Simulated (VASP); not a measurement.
# Ca2CuO3: free energy less that at the narrowest width against fermi-Dirac width σ, fitted and tested on a withheld row

System: Ca2CuO3, 2 Ca, 1 Cu and 3 O in the cell, space group Immm. From the study “Ca2CuO3: convergence with the speed settings and smearing”.

Method: convergence of LDA results with the smearing; plane waves and PAW (VASP 6.6.1). No setting beats the 27 s of PREC = Normal by a fifth or more; the slowest converged run is ALGO = Fast, at 2.1 min. On a shared host such times are rough.

One cell and one 7×7×7 mesh.

The table, with one value held back:

| Fermi-Dirac width σ (eV) | free energy less that at the narrowest width (meV/atom) |
| --- | --- |
| 0.01 | 0.00 |
| 0.05 | -0.92 |
| 0.1 | -3.07 |
| 0.2 | ? |
| 0.5 | -69.65 |

**Question.** Fit the rows given and predict the free energy less that at the narrowest width at fermi-Dirac width σ = 0.2 eV.

**Law.** In a metal whose density of states N is smooth at the Fermi level, smearing lowers the free energy by π² N σ²/6; the slope and curvature of N add a term in σ⁴, so the fit is a parabola in s = σ². In symbols, F = c0 + c1 s + c2 s², with free energy less that at the narrowest width in meV/atom.

**Fit.** Least squares on 4 rows gives c0 = -0.049462, c1 = -305.817 and c2 = 109.662.

| Fermi-Dirac width σ (eV) | s | computed | fit | computed − fit |
| --- | --- | --- | --- | --- |
| 0.01 | 1.000e-4 | 0.00 | -0.080 | 0.080 |
| 0.05 | 0.0025 | -0.92 | -0.813 | -0.107 |
| 0.1 | 0.01 | -3.07 | -3.097 | 0.027 |
| 0.5 | 0.25 | -69.65 | -69.650 | 0.000 |

The linear term gives N = 0.19 states per eV and atom, an average over the width; on a finite mesh the narrowest widths see single levels, not a smooth N.

**Prediction.** At fermi-Dirac width σ = 0.2 eV, s = 0.04, so the law predicts -12.107 meV/atom. The computed value is -9.67 meV/atom, 2.437 above the prediction. The row lies between fitted rows, so this is an interpolation.

So the prediction fails: the law follows the fitted rows but not this one.

Measured cost of this study's runs, whether or not they are used above (VASP, SCF, LDA, Ca2CuO3, 6 atoms, k-mesh 7×7×7, cutoff 520 eV): 24 runs, 27 s to 2.1 min each, on 8 MPI ranks of AMD EPYC 7R43 (Zen 3), shared host.

[Hosts, paths, dates, database ids (printed as entryN), source tags and the programs' standing remarks are cut or masked in the printed files.]

[A measured line is paired with the nearest computed mode of its activity, which favours agreement.]

[In band tables of VASP the shares of atoms and orbitals are scaled to a sum of 1 inside the atoms' spheres.]
